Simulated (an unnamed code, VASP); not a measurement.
**Al30In10Ga10As20O41 (amorphous Al2O3 against InGaAs(110), -4 O): VASP beside the unnamed code**

One calculation is typed for both programs; each brings its own data sets. How far apart do they land? Of the first pair: The structure shown is the start of the unnamed-code relaxation below; VASP solves that cell, so the two are compared at the walk's first step.

Calculated with the unnamed code; plane waves, with VASP 6.6.1 beside it; PBE.

## 1. The structure

The cell holds 111 atoms: 10 In, 20 As, 10 Ga, 30 Al and 41 O. Cell: a = 11.900 Å, b = 8.415 Å, c = 19.248 Å, α = 90.0°, β = 90.0°, γ = 90.0°. It derives from InGaAs2 (5 planes of zincblende GaAs(110)). A slab of 5 planes of zincblende GaAs(110) (starting lattice constant a = 5.95 A), 11.90 x 8.41 A in plane, 50 % of Ga replaced at random by In. 71 atoms (30 Al, 41 O) packed at random between the slab and its periodic image at 3.05 g/cm^3 (a layer of 8.0 A) and pushed apart as soft spheres. Langevin MD at fixed cell with the MACE-MP-0b2 small potential (Batatia et al., arXiv:2401.00096), steps of 1.5 fs: 0.63 ps at 3000 K with the crystal held, 3000 to 550 K in 1.8 ps with the crystal held, 550 to 300 K in 0.9 ps with its inner planes held; soft walls kept the melt out of the crystal while it was held. Then all atoms and the cell's height relaxed. The structure's axis is c.

## 2. The unnamed code: relaxation, PBE

The unnamed code runs on its default PAW (the set named soft_2) files.

The two programs are compared at the cell with which this relaxation starts, whose forces are those of its first step.

Input file input.yaml:

```yaml
crystal:
  lattice:
    - [11.9, 0.0, 0.0]
    - [0.0, 8.41457, 0.0]
    - [0.0, 0.0, 19.24831]
  atoms:
    - { symbol: In, position: [0.9964, 0.00368, 0.38196] }
    - { symbol: As, position: [0.11969, 0.00412, 0.04285] }
    - { symbol: Ga, position: [0.2192, 0.73929, 0.04297] }
    - { symbol: As, position: [0.37615, 0.74097, 0.14026] }
    - { symbol: In, position: [0.27335, 0.30482, 0.03379] }
    - { symbol: As, position: [0.382, 0.24864, 0.15906] }
    - { symbol: In, position: [0.99058, 0.00068, 0.15686] }
    - { symbol: As, position: [0.12113, 0.99823, 0.26645] }
    - { symbol: Ga, position: [0.9816, 0.50112, 0.1666] }
    - { symbol: As, position: [0.11038, 0.50213, 0.26843] }
    - { symbol: In, position: [0.24637, 0.25384, 0.2667] }
    - { symbol: As, position: [0.37993, 0.24702, 0.37562] }
    - { symbol: In, position: [0.24972, 0.74573, 0.25483] }
    - { symbol: As, position: [0.37473, 0.76911, 0.36772] }
    - { symbol: Ga, position: [0.99657, 0.50229, 0.3793] }
    - { symbol: As, position: [0.08301, 0.51634, 0.05428] }
    - { symbol: As, position: [0.10926, 0.01098, 0.49912] }
    - { symbol: In, position: [0.22121, 0.75288, 0.46801] }
    - { symbol: In, position: [0.2555, 0.25244, 0.48976] }
    - { symbol: As, position: [0.10425, 0.49376, 0.48968] }
    - { symbol: Ga, position: [0.49785, 0.00681, 0.37537] }
    - { symbol: As, position: [0.62167, 0.9834, 0.04902] }
    - { symbol: Ga, position: [0.73359, 0.73006, 0.07014] }
    - { symbol: As, position: [0.86127, 0.74373, 0.17136] }
    - { symbol: Ga, position: [0.76124, 0.20042, 0.05703] }
    - { symbol: As, position: [0.86431, 0.25522, 0.16407] }
    - { symbol: Ga, position: [0.49966, 0.99562, 0.1567] }
    - { symbol: As, position: [0.62057, 0.99944, 0.26885] }
    - { symbol: Ga, position: [0.49843, 0.49582, 0.15989] }
    - { symbol: As, position: [0.62533, 0.50288, 0.2663] }
[... 75 atom lines left out ...]
    - { symbol: O, position: [0.64222, 0.61094, 0.6777] }
    - { symbol: O, position: [0.19593, 0.22918, 0.6936] }
    - { symbol: O, position: [0.81048, 0.42783, 0.61947] }
    - { symbol: O, position: [0.82144, 0.58036, 0.7477] }
    - { symbol: O, position: [0.17659, 0.09625, 0.86718] }
    - { symbol: O, position: [0.79587, 0.94253, 0.76251] }
kpoints:
  mp_grid: { grid: [1, 1, 1] }
hamiltonian:
  xc: pbe
scf:
  occupations: { method: fermi_dirac, width: 0.025 }
output:
  forces: true
relax:
  f_tol: 0.08
  max_steps: 90
  cell: { fix: [a, b, alpha, beta, gamma] }
```

Launch:

```sh
> dft run input.yaml --threads 4 --pin off --max-ram 15872MiB --backend cpu --events-out ev --progress --plain --runs-dir out
```

Numbers of over 12 decimals in the logs are rounded to 6 here.

The program printed:

```text
Engine: dft, aarch64-unknown-linux-gnu
Pseudopotentials: kind: paw
Pseudopotential: In, paw, valence charge 13, recommended cutoff 420 eV (normal), In.paw
Pseudopotential: As, paw, valence charge 15, recommended cutoff 420 eV (normal), As.paw
Pseudopotential: Ga, paw, valence charge 13, recommended cutoff 420 eV (normal), Ga.paw
Pseudopotential: Al, paw, valence charge 3, recommended cutoff 420 eV (normal), Al.paw
Pseudopotential: O, paw, valence charge 6, recommended cutoff 420 eV (normal), O.paw
Functional definition: PBE
  parameter kappa = 0.804
  parameter beta = 0.066725
  exchange = pbe_x(kappa = kappa, mu = beta*pi^2/3)
  correlation = pbe_c(beta = beta)
Crystal: 111 atoms, lattice volume = 1927.398 Å³
Basis set: ecut = 420 eV, 37619 PW (Γ), exchange–correlation on 160×120×270 points (8 copies of the dense FFT grid, shifted against one another)
Bands: 559, of which v1, the nominal top of the filled ones, is band 448 counted from 1 (447 counted from 0)
Symmetry: 1 space group operations
Space group: P1 (ITA 1), of the structure as read, at distance tolerance 1.2e-4 Å
k-points: 1
Non-local potential: In, projectors of the file, l = 0: 2, l = 1: 2, l = 2: 2, l = 3: 2
Non-local potential: As, projectors of the file, l = 0: 2, l = 1: 2, l = 2: 3, l = 3: 1
Non-local potential: Ga, projectors of the file, l = 0: 2, l = 1: 2, l = 2: 3, l = 3: 1
Non-local potential: Al, projectors of the file, l = 0: 2, l = 1: 2, l = 2: 1
Non-local potential: O, projectors of the file, l = 0: 2, l = 1: 2, l = 2: 1
PAW form: soft (Blöchl's): semilocal exchange-correlation on the pseudo side does not see the compensation charge
PAW one-centre angular grid: In, 590 points (default); XC on 64 Gauss nodes
PAW one-centre angular grid: As, 590 points (default); XC on 64 Gauss nodes
PAW one-centre angular grid: Ga, 590 points (default); XC on 64 Gauss nodes
PAW one-centre angular grid: Al, 110 points (default); XC on 64 Gauss nodes
PAW one-centre angular grid: O, 110 points (default); XC on 64 Gauss nodes
Initial density: superposition of atomic densities (neutral atoms: chi_scale 0, normalization atom), corrected by the library's trained network
Initial wavefunctions: pseudopotential atomic-orbital guess
Functional: x = pbe(κ = 0.804, μ = 0.219515), c = pbe(β = 0.066725)
SCF iter   1: F=—  HF=-230400.258888 eV  |F-HF|=—  |Δ(HF+E_count)|=         —  Δρ=5.09e-3  dr2=1.60e0  ethr=1.77e-3  ⟨swp⟩=6.0  Hψ=2298  notcnv=0  defer=24
preconditioner: auto → Resta (q_TF=auto, 2.401 Å⁻¹)  ε∞=3.6  [insulator: Δε(μ)=0.302 eV  Ē_g=13.734 eV  σ=0.025 eV  W_gap=1.00  n_scr=460 (ndim 8)  ℏωp=22.3 eV  f_vac=0.072  D(μ)=0.43/eV (n_scr^D=0)  ε∞_Penn≈3.6]
SCF iter   2: F=—  HF=-230400.079313 eV  |F-HF|=—  |Δ(HF+E_count)|=   1.80e-1  Δρ=3.38e-3  dr2=9.76e-1  ethr=1.78e-4  ⟨swp⟩=2.0  Hψ=663  notcnv=0  defer=99
preconditioner: auto → LDOS  [insulator: Δε(μ)=0.115 eV  Ē_g=13.754 eV  σ=0.025 eV  W_gap=0.82  n_scr=460 (ndim 8)  ℏωp=22.3 eV  f_vac=0.073  D(μ)=16.01/eV (n_scr^D=56)  ε∞_Penn≈3.6  β→1.0]
SCF iter   3: F=—  HF=-230400.010818 eV  |F-HF|=—  |Δ(HF+E_count)|=   6.85e-2  Δρ=1.37e-3  dr2=7.86e-2  ethr=1.09e-4  ⟨swp⟩=3.0  Hψ=596  notcnv=0  defer=99
SCF iter   4: F=—  HF=-230400.011426 eV  |F-HF|=—  |Δ(HF+E_count)|=   6.08e-4  Δρ=1.00e-3  dr2=3.18e-2  ethr=8.77e-6  ⟨swp⟩=3.0  Hψ=817  notcnv=0  defer=99
SCF iter   5: F=—  HF=-230400.005432 eV  |F-HF|=—  |Δ(HF+E_count)|=   5.99e-3  Δρ=4.11e-4  dr2=4.76e-3  ethr=3.55e-6  ⟨swp⟩=2.0  Hψ=820  notcnv=0  defer=99
SCF iter   6: F=—  HF=-230400.004983 eV  |F-HF|=—  |Δ(HF+E_count)|=   4.49e-4  Δρ=1.26e-4  dr2=7.87e-4  ethr=5.32e-7  ⟨swp⟩=2.0  Hψ=929  notcnv=0  defer=99
SCF iter   7: F=—  HF=-230400.004970 eV  |F-HF|=—  |Δ(HF+E_count)|=   1.21e-5  Δρ=5.88e-5  dr2=8.53e-5  ethr=8.79e-8  ⟨swp⟩=2.0  Hψ=781  notcnv=0  defer=99
SCF iter   8: F=—  HF=-230400.004484 eV  |F-HF|=—  |Δ(HF+E_count)|=   4.86e-4  Δρ=2.39e-5  dr2=1.36e-5  ethr=9.52e-9  ⟨swp⟩=2.0  Hψ=809  notcnv=0  defer=99
SCF iter   9: F=—  HF=-230400.004484 eV  |F-HF|=—  |Δ(HF+E_count)|=   3.98e-7  Δρ=1.04e-5  dr2=2.13e-6  ethr=1.51e-9  ⟨swp⟩=2.0  Hψ=809  notcnv=0  defer=99
SCF iter  10: F=—  HF=-230400.004485 eV  |F-HF|=—  |Δ(HF+E_count)|=   3.16e-7  Δρ=5.15e-6  dr2=4.94e-7  ethr=2.37e-10  ⟨swp⟩=2.0  Hψ=809  notcnv=0  defer=99
SCF iter  11: F=-230400.004485 eV  HF=-230400.004485 eV  |F-HF|=9.72e-9  |Δ(HF+E_count)|=   2.49e-8  Δρ=1.56e-6  dr2=4.56e-8  ethr=1.12e-11  ⟨swp⟩=2.0  Hψ=1804  notcnv=0
SCF 1 converged in 11 iterations: F = -230400.004485 eV  dr2 = 4.56e-8
  greatest PAW one-centre occupation: 0.999 electrons in one spin orbital (limit 2), on the As atom at site 21 (counted from 0), in its partial waves of l = 2
[...]
- { symbol: In, position: [0.232403, 0.252604, 0.045593] }
    - { symbol: As, position: [0.354209, 0.246781, 0.159918] }
    - { symbol: In, position: [0.969586, -0.014905, 0.157592] }
    - { symbol: As, position: [0.094521, 0.985001, 0.271440] }
    - { symbol: Ga, position: [0.960997, 0.503038, 0.165266] }
    - { symbol: As, position: [0.085946, 0.503488, 0.265983] }
    - { symbol: In, position: [0.214109, 0.245968, 0.266654] }
    - { symbol: As, position: [0.343787, 0.254862, 0.381615] }
    - { symbol: In, position: [0.235672, 0.741994, 0.258651] }
    - { symbol: As, position: [0.353505, 0.759008, 0.378111] }
    - { symbol: Ga, position: [0.946851, 0.500137, 0.361079] }
    - { symbol: As, position: [0.079032, 0.502146, 0.059187] }
    - { symbol: As, position: [0.062599, 0.00269052, 0.512807] }
    - { symbol: In, position: [0.173285, 0.764077, 0.457805] }
    - { symbol: In, position: [0.177320, 0.250971, 0.471483] }
    - { symbol: As, position: [0.041850, 0.508326, 0.475146] }
    - { symbol: Ga, position: [0.462573, 0.010748, 0.373498] }
    - { symbol: As, position: [0.625897, 1.009057, 0.061414] }
    - { symbol: Ga, position: [0.735537, 0.752599, 0.039480] }
    - { symbol: As, position: [0.828644, 0.735888, 0.155199] }
    - { symbol: Ga, position: [0.756463, 0.231993, 0.062622] }
    - { symbol: As, position: [0.852237, 0.252882, 0.173023] }
    - { symbol: Ga, position: [0.475950, 1.003394, 0.152856] }
    - { symbol: As, position: [0.586159, 1.000498, 0.263978] }
    - { symbol: Ga, position: [0.473878, 0.489501, 0.162498] }
    - { symbol: As, position: [0.593897, 0.498096, 0.269007] }
    - { symbol: Ga, position: [0.711020, 0.246168, 0.269360] }
    - { symbol: As, position: [0.825735, 0.264244, 0.377316] }
    - { symbol: Ga, position: [0.704232, 0.751475, 0.260721] }
    - { symbol: As, position: [0.833531, 0.746256, 0.363257] }
    - { symbol: In, position: [0.489070, 0.501486, 0.393609] }
    - { symbol: As, position: [0.593730, 0.433791, 0.061390] }
    - { symbol: As, position: [0.597702, 0.012723, 0.470366] }
    - { symbol: In, position: [0.710009, 0.735376, 0.477418] }
    - { symbol: In, position: [0.745926, 0.252383, 0.512225] }
    - { symbol: As, position: [0.587144, 0.494626, 0.517215] }
    - { symbol: Al, position: [0.523634, 0.788552, 0.670128] }
    - { symbol: Al, position: [0.828898, 0.812522, 0.883667] }
    - { symbol: Al, position: [0.735349, 0.142892, 0.795065] }
    - { symbol: Al, position: [0.362854, 0.547664, 0.749074] }
    - { symbol: Al, position: [0.282192, 0.250961, 0.911171] }
    - { symbol: Al, position: [0.937422, 0.583976, 0.586997] }
    - { symbol: Al, position: [0.938128, 0.948860, 0.765995] }
    - { symbol: Al, position: [0.487077, 0.990464, 0.806342] }
    - { symbol: Al, position: [0.327702, 0.074221, 0.669196] }
    - { symbol: Al, position: [0.270546, 0.940130, 0.824077] }
    - { symbol: Al, position: [0.593774, 0.632300, 0.959216] }
    - { symbol: Al, position: [0.207321, 0.602143, 0.869698] }
    - { symbol: Al, position: [0.749135, 0.471898, 0.868890] }
    - { symbol: Al, position: [0.100793, 0.098380, 0.673923] }
    - { symbol: Al, position: [0.987471, 0.604858, 0.801925] }
    - { symbol: Al, position: [0.778325, 0.848431, 0.640557] }
    - { symbol: Al, position: [0.406201, 0.719012, 0.915637] }
    - { symbol: Al, position: [0.490601, 0.386388, 0.659571] }
    - { symbol: Al, position: [0.118843, 0.412957, 0.677673] }
    - { symbol: Al, position: [0.681711, 0.719338, 0.786299] }
    - { symbol: Al, position: [0.054022, 0.019946, 0.920331] }
    - { symbol: Al, position: [0.963347, 0.601097, 0.964165] }
    - { symbol: Al, position: [0.734712, 0.458894, 0.696253] }
    - { symbol: Al, position: [0.141817, 0.734765, 0.700774] }
    - { symbol: Al, position: [0.521449, 0.042480, 0.586605] }
    - { symbol: Al, position: [0.081004, 0.267526, 0.824669] }
    - { symbol: Al, position: [0.866829, 0.259514, 0.945357] }
    - { symbol: Al, position: [0.531516, 0.270212, 0.965396] }
    - { symbol: Al, position: [0.869780, 0.225782, 0.645792] }
    - { symbol: Al, position: [0.529336, 0.352699, 0.824759] }
    - { symbol: O, position: [0.187261, 0.926278, 0.668819] }
    - { symbol: O, position: [0.419424, 0.915752, 0.631717] }
    - { symbol: O, position: [0.367617, 0.597494, 0.838344] }
    - { symbol: O, position: [0.052854, 0.607642, 0.886426] }
    - { symbol: O, position: [0.434249, 0.205288, 0.622855] }
    - { symbol: O, position: [0.428680, 0.268136, 0.893228] }
    - { symbol: O, position: [0.657527, 0.488777, 0.786658] }
    - { symbol: O, position: [0.959891, 0.919208, 0.862122] }
    - { symbol: O, position: [0.00341399, 0.220499, 0.904557] }
    - { symbol: O, position: [0.630099, 0.365087, 0.649896] }
    - { symbol: O, position: [0.399126, 0.912381, 0.874144] }
    - { symbol: O, position: [0.877509, -0.00513106, 0.675848] }
    - { symbol: O, position: [0.605862, 0.421533, 0.906906] }
    - { symbol: O, position: [0.877786, 0.776875, 0.969897] }
    - { symbol: O, position: [0.265133, 0.687480, 0.949559] }
    - { symbol: O, position: [0.040306, 0.425294, 0.765088] }
    - { symbol: O, position: [0.202973, 0.382223, 0.856805] }
    - { symbol: O, position: [0.632714, 0.916383, 0.629750] }
    - { symbol: O, position: [0.358168, 0.034040, 0.759744] }
    - { symbol: O, position: [0.794064, 0.258291, 0.727497] }
    - { symbol: O, position: [0.566449, 0.068958, 0.976302] }
    - { symbol: O, position: [0.455579, 0.601089, 0.675589] }
    - { symbol: O, position: [0.586031, 0.149314, 0.805952] }
    - { symbol: O, position: [0.784138, 0.254820, 0.866005] }
[...]
- { symbol: O, position: [0.196857, 0.768173, 0.802627] }
    - { symbol: O, position: [0.230304, 0.555414, 0.708700] }
    - { symbol: O, position: [0.730217, 0.687260, 0.698179] }
    - { symbol: O, position: [0.218470, 0.233292, 0.675301] }
    - { symbol: O, position: [0.852170, 0.448956, 0.635188] }
    - { symbol: O, position: [0.844749, 0.624969, 0.823753] }
    - { symbol: O, position: [0.191541, 0.078768, 0.875105] }
    - { symbol: O, position: [0.779190, 0.933807, 0.801376] }
```

Run time: 45 min. Hardware: 4 threads of Arm Neoverse V1, shared host; peak memory 3.2 GiB.

## 3. VASP: single point, PBE, start cell, pair 1

The same cell, functional, mesh and smearing now go to VASP, with its own data sets.

Lines of VASP's logs that name or quote its potential files are left out.

Input file INCAR:

```
SYSTEM = Al30In10Ga10As20O41
PREC = Accurate
ENCUT = 520
EDIFF = 1E-06
NELM = 120
ISMEAR = -1
SIGMA = 0.025
LREAL = Auto
ALGO = Normal
GGA = PE
NBANDS = 432
LORBIT = 11
LWAVE = .FALSE.
LCHARG = .FALSE.
ISIF = 2
LASPH = .TRUE.
GGA_COMPAT = .FALSE.
EFERMI = MIDGAP
NCORE = 4
```

Input file POSCAR:

```
Al30In10Ga10As20O41
1.0
   11.9000000000      0.0000000000      0.0000000000
    0.0000000000      8.4145700000      0.0000000000
    0.0000000000      0.0000000000     19.2483100000
In As Ga Al O
10 20 10 30 41
Direct
    0.9964033613      0.0036840861      0.3819608059
    0.2733529412      0.3048165266      0.0337899795
    0.9905798319      0.0006773965      0.1568605244
    0.2463697479      0.2538454134      0.2666987387
    0.2497226891      0.7457303225      0.2548275667
    0.2212100840      0.7528845800      0.4680099188
    0.2554957983      0.2524430838      0.4897624778
    0.5000672269      0.5113867969      0.3792488795
    0.7406470588      0.7583988249      0.4965319033
    0.7203109244      0.2715527947      0.4716621875
    0.1196890756      0.0041237996      0.0428505152
    0.3761512605      0.7409647789      0.1402616645
    0.3820000000      0.2486401563      0.1590581199
    0.1211260504      0.9982328271      0.2664493662
    0.1103781513      0.5021290452      0.2684287608
    0.3799327731      0.2470239121      0.3756173919
    0.3747310924      0.7691064428      0.3677205947
    0.0830084034      0.5163424869      0.0542800900
    0.1092605042      0.0109809533      0.4991191434
    0.1042521008      0.4937626046      0.4896793537
    0.6216722689      0.9834014097      0.0490224856
    0.8612689076      0.7437337856      0.1713604987
    0.8643109244      0.2552239746      0.1640715471
    0.6205714286      0.9994450103      0.2688495769
    0.6253277311      0.5028777466      0.2662987036
    0.8691008403      0.2648025984      0.3695077646
    0.8685462185      0.7422958036      0.3819919775
    0.6421596639      0.4641235381      0.0703282522
    0.5964369748      0.0094835506      0.4873778529
    0.5938319328      0.5202761401      0.4994204686
[... 75 atom lines left out ...]
    0.6422184874      0.6109403095      0.6777010553
    0.1959327731      0.2291858051      0.6935985549
    0.8104789916      0.4278293484      0.6194725667
    0.8214369748      0.5803623952      0.7477020060
    0.1765882353      0.0962497192      0.8671774301
    0.7958739496      0.9425318228      0.7625085007
```

Input file KPOINTS:

```
Automatic mesh
0
Gamma
1 1 1
0 0 0
```

The projector-augmented-wave data sets are In_d, As, Ga_d, Al and O (PBE family, release 64).

Launch:

```sh
> mpirun -np 16 vasp_gam
```

The program printed:

```text
[banner, memory and clock lines left out]
running   16 mpi-ranks, on    1 nodes
[...]
LDA part: xc-table for (Slater+PW92), standard interpolation
 POSCAR, INCAR and KPOINTS ok, starting setup
[...]
entering main loop
       N       E                     dE             d eps       ncg     rms          rms(c)
DAV:   1     0.129254911967E+05    0.12925E+05   -0.28615E+05   864   0.205E+03
DAV:   2     0.306990689200E+04   -0.98556E+04   -0.93691E+04   872   0.599E+02
DAV:   3    -0.169174404544E+03   -0.32391E+04   -0.30278E+04  1088   0.280E+02
DAV:   4    -0.694911927392E+03   -0.52574E+03   -0.50886E+03  1272   0.119E+02
[...]
DAV:  19    -0.645423950803E+03    0.11858E-05   -0.10537E-04  1224   0.246E-02    0.143E-02
DAV:  20    -0.645423955282E+03   -0.44794E-05   -0.28136E-05   920   0.106E-02    0.784E-03
DAV:  21    -0.645423955819E+03   -0.53661E-06   -0.56760E-06  1024   0.529E-03
   1 F= -.64542396E+03 E0= -.64541522E+03  d E =-.174677E-01
```

From OUTCAR (step 3):

```text
  FREE ENERGIE OF THE ION-ELECTRON SYSTEM (eV)
  ---------------------------------------------------
  free  energy   TOTEN  =      -645.4239558188 eV

  energy  without entropy=     -645.4064881675  energy(sigma->0) =     -645.41522199
```

The run ends at a pressure of 1.70 GPa, with forces up to 1.9 eV/Å.

(Continued in part 2 of 2.)

[Lines on the potential files, build, host, timing and source positions are cut from VASP's logs without a mark.]

[Logs are printed without paths, hosts, clocks, repeated set-up lines and the standing remarks that a program may print on its own settings, such as how far it seeks lower states.]

[Hosts, paths, dates, database ids (printed as entryN), source tags and the programs' standing remarks are cut or masked in the printed files.]

[VASP runs that did not converge can be left out without a line of their own.]
